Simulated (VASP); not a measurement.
# AgCl (Pm-3m) in VASP: settings compared, part 3 of 3

VASP 6.6.1.

## Step 6: Chemical shielding, optB86b-vdW (volume scaled by 1.08)

INCAR reads:

```
  PREC = Accurate
  ENCUT = 520
  EDIFF = 1E-8
  ISMEAR = 0
  SIGMA = 0.05
  LREAL = F
  LASPH = T
  NELM = 60
  ALGO = Fast
  ISIF = 2
  LWAVE = F
  LCHARG = F
  GGA = MK
  LUSE_VDW = T
  AGGAC = 0.0
  PARAM1 = 0.1234
  PARAM2 = 1.0
  LCHIMAG = T
  DQ = 0.001
  ICHIBARE = 1
  LNMR_SYM_RED = T
```

KPOINTS reads:

```
regular mesh
0
Gamma
  8 8 8
```

POSCAR reads:

```
AgCl
1.0
    3.5232067389      0.0000000000      0.0000000000
    0.0000000000      3.5232067389      0.0000000000
    0.0000000000      0.0000000000      3.5232067389
Ag Cl
1 1
Direct
    0.0000000000      0.0000000000      0.0000000000
    0.5000000000      0.5000000000      0.5000000000
```

Potentials or basis: VASP PAW PBE potentials, release 64 (Ag, Cl).

Run with:

```console
$ cat potpaw_PBE.64/Ag/POTCAR potpaw_PBE.64/Cl/POTCAR > POTCAR
$ mpirun -np 1 vasp_std > vasp.out
```

OUTCAR:

```text
PREC = Accurate
   ENCUT = 520
   EDIFF = 1E-8
   ISMEAR = 0
   LREAL = F
   LASPH = T
   NELM = 60
   ISIF = 2
   GGA = MK

 ion  position               nearest neighbor table
   1  0.000  0.000  0.000-   2 3.05   2 3.05   2 3.05   2 3.05   2 3.05   2 3.05   2 3.05   2 3.05

   2  0.500  0.500  0.500-   1 3.05   1 3.05   1 3.05   1 3.05   1 3.05   1 3.05   1 3.05   1 3.05

  LATTYP: Found a simple cubic cell.
 ALAT       =     3.5232067389

  Lattice vectors:

 A1 = (   3.5232067389,   0.0000000000,   0.0000000000)
 A2 = (   0.0000000000,   3.5232067389,   0.0000000000)
 A3 = (   0.0000000000,   0.0000000000,   3.5232067389)

Analysis of symmetry for initial positions (statically):
=====================================================================
 Subroutine PRICEL returns:
 Original cell was already a primitive cell.

 Routine SETGRP: Setting up the symmetry group for a
 simple cubic supercell.

 Subroutine GETGRP returns: Found 48 space group operations
 (whereof 48 operations were pure point group operations)
 out of a pool of 48 trial point group operations.

The static configuration has the point symmetry O_h .

Analysis of symmetry for dynamics (positions and initial velocities):
=====================================================================
 Subroutine PRICEL returns:
 Original cell was already a primitive cell.

 Routine SETGRP: Setting up the symmetry group for a
 simple cubic supercell.

 Subroutine GETGRP returns: Found 48 space group operations
 (whereof 48 operations were pure point group operations)
 out of a pool of 48 trial point group operations.

The dynamic configuration has the point symmetry O_h .

 Subroutine INISYM returns: Found 48 space group operations
 (whereof 48 operations are pure point group operations),
 and found     1 'primitive' translations

----------------------------------------------------------------------------------------

                                     Primitive cell

  volume of cell :      43.7335

  direct lattice vectors                    reciprocal lattice vectors
     3.523206739  0.000000000  0.000000000     0.283832336  0.000000000  0.000000000
     0.000000000  3.523206739  0.000000000     0.000000000  0.283832336  0.000000000
     0.000000000  0.000000000  3.523206739     0.000000000  0.000000000  0.283832336

  length of vectors
     3.523206739  3.523206739  3.523206739     0.283832336  0.283832336  0.283832336

  position of ions in fractional coordinates (direct lattice)
[... 152 lines left out ...]
     12      12.4285      0.00000
     13      15.8907      0.00000
[... 354 lines left out ...]
  band No.  band energies     occupation
      1     -10.5753      2.00000
      2      -0.5658      2.00000
      3      -0.2809      2.00000
      4       0.7205      2.00000
      5       0.7613      2.00000
      6       1.1026      2.00000
      7       1.1517      2.00000
      8       1.5069      2.00000
      9       2.4595      2.00000
     10       6.0860      0.00000
     11      10.4192      0.00000
     12      10.8565      0.00000
     13      14.2507      0.00000

 [... further k-points ...]

  FORCE on cell =-STRESS in cart. coord.  units (eV):
  Direction    XX          YY          ZZ          XY          YZ          ZX
  --------------------------------------------------------------------------------------
  -------------------------------------------------------------------------------------
  Total       -1.4947605     -1.4947605     -1.4947605      0.0000000      0.0000000      0.0000000
  in kB      -54.7605502    -54.7605502    -54.7605502      0.0000000      0.0000000      0.0000000
  external PRESSURE =     -54.7605502 kB  Pullay stress =       0.0000000 kB

 VOLUME and BASIS-vectors are now :
 -----------------------------------------------------------------------------
  energy-cutoff  :      520.00
  volume of cell :       43.73
      direct lattice vectors                 reciprocal lattice vectors
     3.523206739  0.000000000  0.000000000     0.283832336  0.000000000  0.000000000
     0.000000000  3.523206739  0.000000000     0.000000000  0.283832336  0.000000000
     0.000000000  0.000000000  3.523206739     0.000000000  0.000000000  0.283832336

 POSITION                                       TOTAL-FORCE (eV/Angst)
 -----------------------------------------------------------------------------------
      0.00000      0.00000      0.00000         0.000000      0.000000      0.000000
      1.76160      1.76160      1.76160         0.000000      0.000000      0.000000
 -----------------------------------------------------------------------------------
    total drift:                               -0.000000      0.000000      0.000000

  FREE ENERGIE OF THE ION-ELECTRON SYSTEM (eV)
  ---------------------------------------------------
  free  energy   TOTEN  =        -0.4888059278 eV

  energy  without entropy=       -0.4888059278  energy(sigma->0) =       -0.48880593

Total vdW correction in eV:      3.6771251

------------------------ aborting loop because EDIFF is reached ----------------------------------------

  Approximate magnetic susceptibility, pGv (10^-6 cm^3/mole)
     1        -35.235160          0.000000          0.000000
     2         -0.000000        -35.235160          0.000000
     3         -0.000000         -0.000000        -35.235160
 -------------------------------------------------------------
  Approximate magnetic susceptibility, vGv (10^-6 cm^3/mole)
     1        -25.606274          0.000000         -0.000000
     2         -0.000000        -25.606274          0.000000
     3          0.000000          0.000000        -25.606274

         principal value                      axis
       (10^-6 cm^3/mole)           x,          y,          z
      --------------------------------------------------------
              -25.606274      0.9992     -0.0391      0.0000
              -25.606274      0.0000      0.0000      1.0000
              -25.606274     -0.0391     -0.9992      0.0000
 -------------------------------------------------------------

 -------------------------------------------------------------
  G=0 CONTRIBUTION TO CHEMICAL SHIELDING (field along BDIR)
  using pGv susceptibility, excluding core contribution
 -------------------------------------------------------------
   BDIR                X                 Y                 Z
 -------------------------------------------------------------
     1         11.208035         -0.000000         -0.000000
     2          0.000000         11.208035          0.000000
     3          0.000000          0.000000         11.208035
 -------------------------------------------------------------

  Core NMR properties

  typ  El   Core shielding (ppm)
 ----------------------------
    1  Ag    4681.3804266
    2  Cl    1051.0332020
 ----------------------------

  Core contribution to magnetic susceptibility:    -10.53  10^-6 cm^3/mole
 --------------------------------------------------------------------------

  CSA tensor (J. Mason, Solid State Nucl. Magn. Reson. 2, 285 (1993))
  for chemical shielding  (including the isotropic core contribution)

  BDIR labels direction of applied magnetic field (i.e. B0)
  For BDIR==1, B0 along x-axis, etc.
  Induced field listed along cartesian directions for each BDIR
 ------------------------------------------------------------------------------------------
                 EXCLUDING G=0 CONTRIBUTION              INCLUDING G=0 CONTRIBUTION
 ------------------------------------------------------------------------------------------
  ion  BDIR            X           Y           Z                X           Y           Z
          (   iso_shield        span        skew ) (   iso_shield        span        skew )
 ------------------------------------------------------------------------------------------
    1     1    3448.2146      0.0000      0.0000        3462.7718     -0.0000      0.0000
          2      -0.0000   3448.2146      0.0000          -0.0000   3462.7718      0.0000
          3       0.0000     -0.0000   3448.2146           0.0000     -0.0000   3462.7718
          (    3448.2146      0.0000      0.0000 ) (    3462.7718      0.0000      0.0000 )

    2     1     652.9650      0.0000     -0.0000         667.5222      0.0000     -0.0000
          2      -0.0000    652.9650      0.0000          -0.0000    667.5222      0.0000
          3      -0.0000     -0.0000    652.9650          -0.0000     -0.0000    667.5222
          (     652.9650      0.0000      0.0000 ) (     667.5222      0.0000      0.0000 )
 ------------------------------------------------------------------------------------------
  IF SPAN.EQ.0, THEN SKEW IS ILL-DEFINED
 ------------------------------------------------------------------------------------------
```

OSZICAR:

```text
N       E                     dE             d eps       ncg     rms          rms(c)
DAV:   1     0.106491279937E+03    0.10649E+03   -0.89970E+03   942   0.126E+03
DAV:   2     0.383510933794E+01   -0.10266E+03   -0.95135E+02  1058   0.249E+02
DAV:   3    -0.770068229520E+00   -0.46052E+01   -0.45858E+01  1060   0.562E+01
[... 21 lines left out ...]
RLQ:   3    -0.533427957460E+01   -0.28801E-01   -0.45988E-02  1562   0.775E-01
RLQ:   4    -0.533642771731E+01   -0.21481E-02   -0.58258E-03  1561   0.172E-01
RLQ:   5    -0.533659444651E+01   -0.16673E-03   -0.28764E-04  1437   0.412E-02
RLQ:   6    -0.533660641112E+01   -0.11965E-04   -0.24549E-05  1317   0.102E-02
RLQ:   7    -0.533660741816E+01   -0.10070E-05   -0.18453E-06   985   0.284E-03
RLQ:   8    -0.533660752175E+01   -0.10360E-06   -0.20455E-07   749   0.815E-04
RLQ:   9    -0.533660753145E+01   -0.96945E-08   -0.16588E-08   573   0.328E-04
```

stdout:

```text
POSCAR found type information on POSCAR AgCl
 POSCAR found :  2 types and       2 ions
 scaLAPACK will be used
 -----------------------------------------------------------------------------
[... 67 lines left out ...]
RLQ:   2    -0.530547826083E+01   -0.34557E+00   -0.11638E+00  1547   0.399E+00
RLQ:   3    -0.533427957460E+01   -0.28801E-01   -0.45988E-02  1562   0.775E-01
RLQ:   4    -0.533642771731E+01   -0.21481E-02   -0.58258E-03  1561   0.172E-01
RLQ:   5    -0.533659444651E+01   -0.16673E-03   -0.28764E-04  1437   0.412E-02
RLQ:   6    -0.533660641112E+01   -0.11965E-04   -0.24549E-05  1317   0.102E-02
RLQ:   7    -0.533660741816E+01   -0.10070E-05   -0.18453E-06   985   0.284E-03
RLQ:   8    -0.533660752175E+01   -0.10360E-06   -0.20455E-07   749   0.815E-04
RLQ:   9    -0.533660753145E+01   -0.96945E-08   -0.16588E-08   573   0.328E-04
```

Run time: 4.2 min. Hardware: 1 thread of Intel Xeon Platinum 8559C (Emerald Rapids), shared host; peak memory 0.33 GiB.

Chemical shielding (ppm):
| atom | isotropic | span | skew |
| --- | --- | --- | --- |
| 1 Ag | 3463 | 0 | 0.00 |
| 2 Cl | 668 | 0 | 0.00 |

Caveat: the PAW data sets were made with another functional, which shifts forces and pressure a little.

## Step 7: The runs side by side

```tsv
task	level	potentials or basis	cell	k mesh	cutoff (eV)	smearing	cutoff of the response function	frequency points	empty bands	GW scheme	GW iterations	mesh quality	gap on the mesh (eV)	pressure (GPa)
G0W0 quasiparticle levels	HSE06	VASP PAW PBE potentials, release 64 (Ag_GW, Cl_GW)	as given	4 × 4 × 4	450	gaussian 0.01 eV	200	64	152	G0W0	1	coarse	-	-
RPA correlation energy	PBE	VASP PAW PBE potentials, release 64 (Ag_GW, Cl_GW)	as given	3 × 3 × 3	350	gaussian 0.05 eV	200	8	-	-	-	coarse	-	-
density of states	HF	VASP PAW PBE potentials, release 54 (Ag, Cl)	as given	4 × 4 × 4	520	tetrahedron	-	-	-	-	-	coarse	9.92	8.3
single point	r2SCAN-EpsX	VASP PAW PBE potentials, release 64 (Ag, Cl)	cell strained at random at fixed volume	4 × 4 × 4	500	fermi-dirac 0.05 eV	-	-	-	-	-	coarse	2.40	-1.5
chemical shielding	optB86b-vdW	VASP PAW PBE potentials, release 64 (Ag, Cl)	volume scaled by 1.08	8 × 8 × 8	520	gaussian 0.05 eV	-	-	-	-	-	not flagged	-	-
```

Alike in all rows: no spin polarisation.

Caveats: some runs use coarse meshes; the PAW data sets were made with another functional, which shifts forces and pressure a little (some runs); bands, screening cutoff and mesh are small and nothing is extrapolated, so the quasiparticle values aren't converged (some runs); an odd mesh through Γ misses points on the zone boundary, where band edges often lie (some runs).

Absolute energies hang on the potentials; compare differences alone.
